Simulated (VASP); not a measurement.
# Si4N5 (a cell with a defect) in VASP: notebook, part 2 of 2

VASP 6.6.1. The steps go on from the part before.

**3. Single point, LDA**

Input file INCAR:

```
SYSTEM = Si4N5
PREC = Accurate
ENCUT = 520
EDIFF = 1E-6
ISMEAR = -1
SIGMA = 0.01
LREAL = .FALSE.
LASPH = .TRUE.
NELM = 120
ALGO = Normal
ISIF = 2
LWAVE = .FALSE.
LCHARG = .FALSE.
NELECT = 122.0
NBANDS = 80
GGA_COMPAT = .FALSE.
```

Input file KPOINTS:

```
Automatic mesh
0
Gamma
  1 1 1
  0.25 0.25 0.25
```

Input file POSCAR:

```
Si4N5
1.0
    7.6633883346      0.0000000000      0.0000000000
   -3.8316941673      6.6366889768      0.0000000000
    0.0000000000      0.0000000000      5.8522779955
Si N
12 15
Direct
    0.2313904967      0.8283264854      0.3761470282
    0.4082733857      0.2361078232      0.1285241629
    0.8258720786      0.5959460526      0.1271806914
    0.1663387864      0.4156696836      0.3728327202
    0.5962727331      0.7694767892      0.3744489364
    0.7650879021      0.1711224556      0.1257708557
    0.2297440991      0.8297720541      0.8766730832
    0.4107700308      0.2352495724      0.6268225257
    0.8260313240      0.5958870338      0.6272165044
    0.1772508861      0.4106101130      0.8746443744
    0.5914260677      0.7670627806      0.8744625494
    0.7662179958      0.1708351698      0.6253416443
    0.3356497606      0.6687982402      0.3727991220
    0.6670301390      0.3343501201      0.1308562491
    0.9700948882      0.6682484866      0.3774096858
    0.2969100019      0.9746712594      0.1290891048
    0.6655051227      0.6959414370      0.1252650797
    0.0310304095      0.3273755446      0.1241445496
    0.6995759549      0.0291233214      0.3752643324
    0.3316175819      0.6710777097      0.8731495782
    0.6684881036      0.3343996192      0.6281715869
    0.9686266020      0.6701116494      0.8772349180
    0.2962279601      0.9748300726      0.6242592541
    0.6648895286      0.6952894124      0.6241667740
    0.3336114571      0.3063604730      0.8760624698
    0.0322442836      0.3268233945      0.6228500888
    0.6992699208      0.0290604048      0.8752867936
```

Potentials or basis: VASP PAW LDA potentials, release 64 (Si, N).

Launch:

```console
$ cat potpaw_LDA.64/Si/POTCAR potpaw_LDA.64/N/POTCAR > POTCAR
$ mpirun -np 1 vasp_std > vasp.out
```

OUTCAR:

```text
SYSTEM = Si4N5
   PREC = Accurate
   ENCUT = 520
   EDIFF = 1E-6
   ISMEAR = -1
   LREAL = .FALSE.
   LASPH = .TRUE.
   NELM = 120
   ISIF = 2
   NELECT = 122.0

 ion  position               nearest neighbor table
   1  0.231  0.828  0.376-  16 1.74  23 1.75  15 1.75  13 1.76   7 2.92   7 2.93   4 2.94   5 3.05
                             3 3.07   9 3.07   2 3.08   8 3.08
   2  0.408  0.236  0.129-  14 1.73  16 1.74  25 1.76   8 2.92   8 2.94   3 3.00   6 3.01   1 3.08
                             7 3.08  10 3.08
   3  0.826  0.596  0.127-  22 1.74  17 1.74  15 1.75  14 1.75   9 2.93   9 2.93   2 3.00   5 3.05
                             6 3.05   7 3.06   1 3.07  11 3.08
   4  0.166  0.416  0.373-  13 1.71  18 1.72  26 1.72  10 2.92  10 2.94   1 2.94   5 3.05   6 3.05
                            12 3.06
   5  0.596  0.769  0.374-  19 1.74  17 1.74  24 1.74  13 1.74  11 2.93  11 2.93   4 3.05   1 3.05
                             6 3.05   3 3.05  12 3.05   9 3.07
   6  0.765  0.171  0.126-  19 1.74  27 1.74  14 1.75  18 1.77  12 2.92  12 2.93   2 3.01   5 3.05
                             4 3.05   3 3.05  11 3.07  10 3.12
   7  0.230  0.830  0.877-  20 1.74  22 1.75  16 1.76  23 1.76   1 2.92   1 2.93  10 3.03  11 3.04
                             9 3.06   3 3.06   8 3.07   2 3.08
   8  0.411  0.235  0.627-  21 1.73  23 1.73  25 1.76   2 2.92   2 2.94   9 3.00  12 3.00   7 3.07
                             1 3.08  10 3.08
   9  0.826  0.596  0.627-  22 1.74  24 1.75  15 1.75  21 1.75   3 2.93   3 2.93   8 3.00  12 3.05
[... 8 lines left out ...]
  14  0.667  0.334  0.131-   2 1.73   3 1.75   6 1.75
  15  0.970  0.668  0.377-   9 1.75   1 1.75   3 1.75
  16  0.297  0.975  0.129-   2 1.74   1 1.74   7 1.76
  17  0.666  0.696  0.125-   5 1.74   3 1.74  11 1.76
  18  0.031  0.327  0.124-   4 1.72  10 1.75   6 1.77
  19  0.700  0.029  0.375-   5 1.74   6 1.74  12 1.74
  20  0.332  0.671  0.873-  10 1.74   7 1.74  11 1.74
  21  0.668  0.334  0.628-   8 1.73   9 1.75  12 1.75
  22  0.969  0.670  0.877-   9 1.74   3 1.74   7 1.75
  23  0.296  0.975  0.624-   8 1.73   1 1.75   7 1.76
  24  0.665  0.695  0.624-   5 1.74   9 1.75  11 1.75
  25  0.334  0.306  0.876-  10 1.74   8 1.76   2 1.76
  26  0.032  0.327  0.623-   4 1.72  10 1.76  12 1.77
  27  0.699  0.029  0.875-  12 1.74   6 1.74  11 1.75

  LATTYP: Found a hexagonal cell.
 ALAT       =     7.6633883346
 C/A-ratio  =     0.7636671587
[... 193 lines left out ...]
   LEPSILON=     F    determine dielectric tensor
   LRPA    =     F    only Hartree local field effects (RPA)
 non-spin polarized calculation
  energy-cutoff  :      520.00
  volume of cell :      297.64
 maximum number of plane-waves:      8005
 NGX is ok and might be reduce to    60
   NGX = 29   NGY = 29   NGZ = 21

 number of electron     122.0000002 magnetization

 Free energy of the ion-electron system (eV)
  ---------------------------------------------------
  ext. energy  EPLUGINS =         0.00000000
  ---------------------------------------------------
  free energy    TOTEN  =      -246.29695765 eV

  energy without entropy =     -246.29695765  energy(sigma->0) =     -246.29695765

 E-fermi :   6.0122     XC(G=0): -10.9063

 val. band max:        5.7631632976   @ k =   0.5000  -0.2500   0.2500
 cond. band min:       8.4094579315   @ k =   0.5000  -0.2500   0.2500
 fundamental gap:      2.6462946339
 Fermi energy:         6.0121651972

 k-point     1 :       0.2500    0.2500    0.2500
  band No.  band energies     occupation
      1     -11.0541      2.00000
      2     -10.7126      2.00000
      3     -10.4185      2.00000
      4      -9.8293      2.00000
      5      -9.5835      2.00000
      6      -9.5550      2.00000
[... 445 lines left out ...]
     72      12.0654      0.00000
     73      12.2791      0.00000
 [bands above 73 left out]

------------------------ aborting loop because EDIFF is reached ----------------------------------------

  FORCE on cell =-STRESS in cart. coord.  units (eV):
  Direction    XX          YY          ZZ          XY          YZ          ZX
  --------------------------------------------------------------------------------------
  -------------------------------------------------------------------------------------
  Total      -26.6875252    -24.4618278    -29.6323657      2.5041789     -0.2068110      0.0002212
  in kB     -143.6552947   -131.6746704   -159.5069683     13.4796524     -1.1132353      0.0011908
  external PRESSURE =    -144.9456445 kB  Pullay stress =       0.0000000 kB

 VOLUME and BASIS-vectors are now :
 -----------------------------------------------------------------------------
  energy-cutoff  :      520.00
  volume of cell :      297.64
      direct lattice vectors                 reciprocal lattice vectors
     7.663388335  0.000000000  0.000000000     0.130490581  0.075338772  0.000000000
    -3.831694167  6.636688977  0.000000000     0.000000000  0.150677545  0.000000000
     0.000000000  0.000000000  5.852277995     0.000000000  0.000000000  0.170873633

 POSITION                                       TOTAL-FORCE (eV/Angst)
 -----------------------------------------------------------------------------------
     -1.40066      5.49735      2.20132        -0.087426     -0.120453      0.062630
      2.22406      1.56697      0.75216         0.249061     -0.069152     -0.194148
      4.04550      3.95511      0.74430         0.031729     -0.126789     -0.015570
     -0.31800      2.75867      2.18192        -0.300115      0.118400      0.128840
      1.62107      5.10678      2.19138        -0.025599     -0.067367      0.023955
      5.20748      1.13569      0.73605         0.007104      0.111017     -0.023560
[... 19 lines left out ...]
     -1.00519      2.16903      3.64509        -0.053080      0.017799      0.061545
      5.24743      0.19286      5.12242        -0.029951      0.119606      0.027486
 -----------------------------------------------------------------------------------
    total drift:                               -0.000088     -0.000476     -0.000009

  FREE ENERGIE OF THE ION-ELECTRON SYSTEM (eV)
  ---------------------------------------------------
  free  energy   TOTEN  =      -246.2969576496 eV

  energy  without entropy=     -246.2969576496  energy(sigma->0) =     -246.29695765
```

stdout:

```text
POSCAR found type information on POSCAR SiN
 POSCAR found :  2 types and      27 ions
 scaLAPACK will be used
 -----------------------------------------------------------------------------
|                                                                             |
|                                                                             |
|     You have a (more or less) 'large supercell' and for larger cells it     |
|     might be more efficient to use real-space projection operators.         |
|     Therefore, try LREAL= Auto in the INCAR file.                           |
|     Mind: For very accurate calculation, you might also keep the            |
|     reciprocal projection scheme (i.e. LREAL=.FALSE.).                      |
|                                                                             |
 -----------------------------------------------------------------------------

 LDA part: xc-table for (Slater(with rela. corr.)+CA(PZ))
 , standard interpolation
 POSCAR, INCAR and KPOINTS ok, starting setup
 FFT: planning ... GRIDC
 FFT: planning ... GRID_SOFT
 FFT: planning ... GRID
 WAVECAR not read
 entering main loop
 the old and the new charge density differ
 old charge density:   123.00000 new  122.00000
    0.400E+01
```

It took 3.5 min on 1 thread of Intel Xeon (Emerald Rapids), shared host; peak memory 0.36 GiB.

What came out:

| Item | Value |
| --- | --- |
| Free energy | -246.2970 eV |
| Largest force | 0.347 eV/Å |

Forces on the atoms (eV/Å):
```
Si  -0.087 -0.120  0.063
Si   0.249 -0.069 -0.194
Si   0.032 -0.127 -0.016
Si  -0.300  0.118  0.129
Si  -0.026 -0.067  0.024
Si   0.007  0.111 -0.024
Si  -0.064 -0.062 -0.024
Si   0.062 -0.016  0.233
Si   0.028 -0.052 -0.004
Si  -0.012  0.036 -0.164
Si  -0.027 -0.097  0.040
Si   0.085  0.141 -0.041
N   -0.015  0.003  0.066
N   -0.008  0.038 -0.154
N    0.090  0.062 -0.068
N    0.031 -0.030 -0.156
N   -0.077  0.024  0.027
N   -0.076 -0.004  0.043
N   -0.050  0.095  0.030
N    0.019 -0.026  0.070
N    0.011  0.005 -0.030
N    0.085  0.040 -0.023
N    0.117 -0.172  0.060
N   -0.035  0.021  0.014
N    0.045  0.011  0.010
N   -0.053  0.018  0.062
N   -0.030  0.120  0.027
```

Caveat: the cell carries a net charge on a neutralising background, which shifts energy and pressure; the cell is charged against a uniform background, so pressure and absolute levels hang on convention.

**4. Single point, PBE**

Input file INCAR:

```
PREC     = Accurate       # precision mode
ENCUT    = 520            # plane-wave cutoff, eV
EDIFF    = 1E-6           # SCF threshold, eV
ISMEAR   = -1             # smearing method
SIGMA    = 0.01           # smearing width, eV
LREAL    = False          # projectors in reciprocal space
LASPH    = True           # aspherical terms in the spheres
NELM     = 120            # most SCF steps
ALGO     = Normal         # electronic algorithm
ISIF     = 2              # what is computed and relaxed
LWAVE    = False          # write WAVECAR
LCHARG   = False          # write CHGCAR
GGA      = PE             # functional
NBANDS   = 80             # bands
NELECT   = 122.0        
GGA_COMPAT= False
```

Input file KPOINTS:

```
Automatic mesh
0
Gamma
  1 1 1
```

POSCAR is that of step 3.

Potentials or basis: VASP PAW PBE potentials, release 64 (Si, N).

Launch:

```console
$ cat potpaw_PBE.64/Si/POTCAR potpaw_PBE.64/N/POTCAR > POTCAR
$ mpirun -np 1 vasp_gam > vasp.out
```

OUTCAR:

```text
PREC = Accurate
   ENCUT = 520
   EDIFF = 1E-6
   ISMEAR = -1
   LREAL = False
   LASPH = True
   NELM = 120
   ISIF = 2
   GGA = PE
   NELECT = 122.0

 ion  position               nearest neighbor table
   1  0.231  0.828  0.376-  16 1.74  23 1.75  15 1.75  13 1.76   7 2.92   7 2.93   4 2.94   5 3.05
                             3 3.07   9 3.07   2 3.08   8 3.08
   2  0.408  0.236  0.129-  14 1.73  16 1.74  25 1.76   8 2.92   8 2.94   3 3.00   6 3.01   1 3.08
                             7 3.08  10 3.08
   3  0.826  0.596  0.127-  22 1.74  17 1.74  15 1.75  14 1.75   9 2.93   9 2.93   2 3.00   5 3.05
                             6 3.05   7 3.06   1 3.07  11 3.08
   4  0.166  0.416  0.373-  13 1.71  18 1.72  26 1.72  10 2.92  10 2.94   1 2.94   5 3.05   6 3.05
                            12 3.06
   5  0.596  0.769  0.374-  19 1.74  17 1.74  24 1.74  13 1.74  11 2.93  11 2.93   4 3.05   1 3.05
                             6 3.05   3 3.05  12 3.05   9 3.07
   6  0.765  0.171  0.126-  19 1.74  27 1.74  14 1.75  18 1.77  12 2.92  12 2.93   2 3.01   5 3.05
                             4 3.05   3 3.05  11 3.07  10 3.12
   7  0.230  0.830  0.877-  20 1.74  22 1.75  16 1.76  23 1.76   1 2.92   1 2.93  10 3.03  11 3.04
                             9 3.06   3 3.06   8 3.07   2 3.08
[... 248 lines left out ...]
      4      -9.6132      2.00000
      5      -9.4543      2.00000
      6      -9.4264      2.00000
[... 65 lines left out ...]
     72      11.5665      0.00000
     73      12.0164      0.00000
 [bands above 73 left out]

------------------------ aborting loop because EDIFF is reached ----------------------------------------

  FORCE on cell =-STRESS in cart. coord.  units (eV):
  Direction    XX          YY          ZZ          XY          YZ          ZX
  --------------------------------------------------------------------------------------
  -------------------------------------------------------------------------------------
  Total      -20.0116872    -17.1201916      0.2730174      1.6334620     -0.2205735     -0.0214895
  in kB     -107.7201730    -92.1556479      1.4696151      8.7927026     -1.1873169     -0.1156749
  external PRESSURE =     -66.1354020 kB  Pullay stress =       0.0000000 kB

 VOLUME and BASIS-vectors are now :
 -----------------------------------------------------------------------------
  energy-cutoff  :      520.00
  volume of cell :      297.64
      direct lattice vectors                 reciprocal lattice vectors
     7.663388335  0.000000000  0.000000000     0.130490581  0.075338772  0.000000000
    -3.831694167  6.636688977  0.000000000     0.000000000  0.150677545  0.000000000
     0.000000000  0.000000000  5.852277995     0.000000000  0.000000000  0.170873633

 POSITION                                       TOTAL-FORCE (eV/Angst)
 -----------------------------------------------------------------------------------
     -1.40066      5.49735      2.20132        -0.118179      0.208790      0.060784
      2.22406      1.56697      0.75216         0.214659     -0.053779     -0.152364
      4.04550      3.95511      0.74430         0.289038      0.197525      0.015607
     -0.31800      2.75867      2.18192        -0.444129     -0.080821      0.142664
      1.62107      5.10678      2.19138         0.270003     -0.185843      0.029098
      5.20748      1.13569      0.73605         0.193018     -0.124322     -0.120129
[... 19 lines left out ...]
     -1.00519      2.16903      3.64509         0.174424      0.075368     -0.094525
      5.24743      0.19286      5.12242         0.012977      0.366013      0.035825
 -----------------------------------------------------------------------------------
    total drift:                               -0.000112      0.000037      0.000028

  FREE ENERGIE OF THE ION-ELECTRON SYSTEM (eV)
  ---------------------------------------------------
  free  energy   TOTEN  =      -220.6833246790 eV

  energy  without entropy=     -220.6833246790  energy(sigma->0) =     -220.68332468
```

Wall time 50 s (1 thread of Intel Xeon (Emerald Rapids), shared host); peak memory 0.39 GiB.

Results:

```
Free energy   : -220.6833 eV
Largest force : 0.889 eV/Å
```

Forces in eV/Å, atoms in the order of the input:
```
Si  -0.118  0.209  0.061
Si   0.215 -0.054 -0.152
Si   0.289  0.198  0.016
Si  -0.444 -0.081  0.143
Si   0.270 -0.186  0.029
Si   0.193 -0.124 -0.120
Si  -0.274  0.047 -0.023
Si   0.023 -0.011  0.179
Si   0.278  0.266 -0.039
Si  -0.454 -0.091 -0.188
Si   0.344 -0.088  0.039
Si   0.264 -0.085  0.050
N    0.032 -0.071  0.057
N    0.088 -0.014  0.114
N   -0.295 -0.102 -0.073
N    0.039 -0.642  0.331
N   -0.359  0.302  0.039
N    0.123  0.069  0.232
N    0.011  0.558  0.038
N   -0.063 -0.054  0.076
N    0.146 -0.043 -0.316
N   -0.341 -0.006 -0.024
N    0.120 -0.770 -0.429
N   -0.319  0.296  0.001
N    0.045  0.035  0.019
N    0.174  0.075 -0.095
N    0.013  0.366  0.036
```

Levels at points of the mesh, in eV from the Fermi level:
| k point | band 59 | band 60 | band 61 | band 62 | band 63 | band 64 |
| --- | --- | --- | --- | --- | --- | --- |
| (0.00, 0.00, 0.00) | -0.61 | -0.59 | -0.32 | 2.47 | 3.25 | 4.10 |

Caveat: the k points lie up to 1.07 Å⁻¹ apart, too coarse for converged energies, forces and pressures; the cell carries a net charge on a neutralising background, which shifts energy and pressure; the cell is charged against a uniform background, so pressure and absolute levels hang on convention.
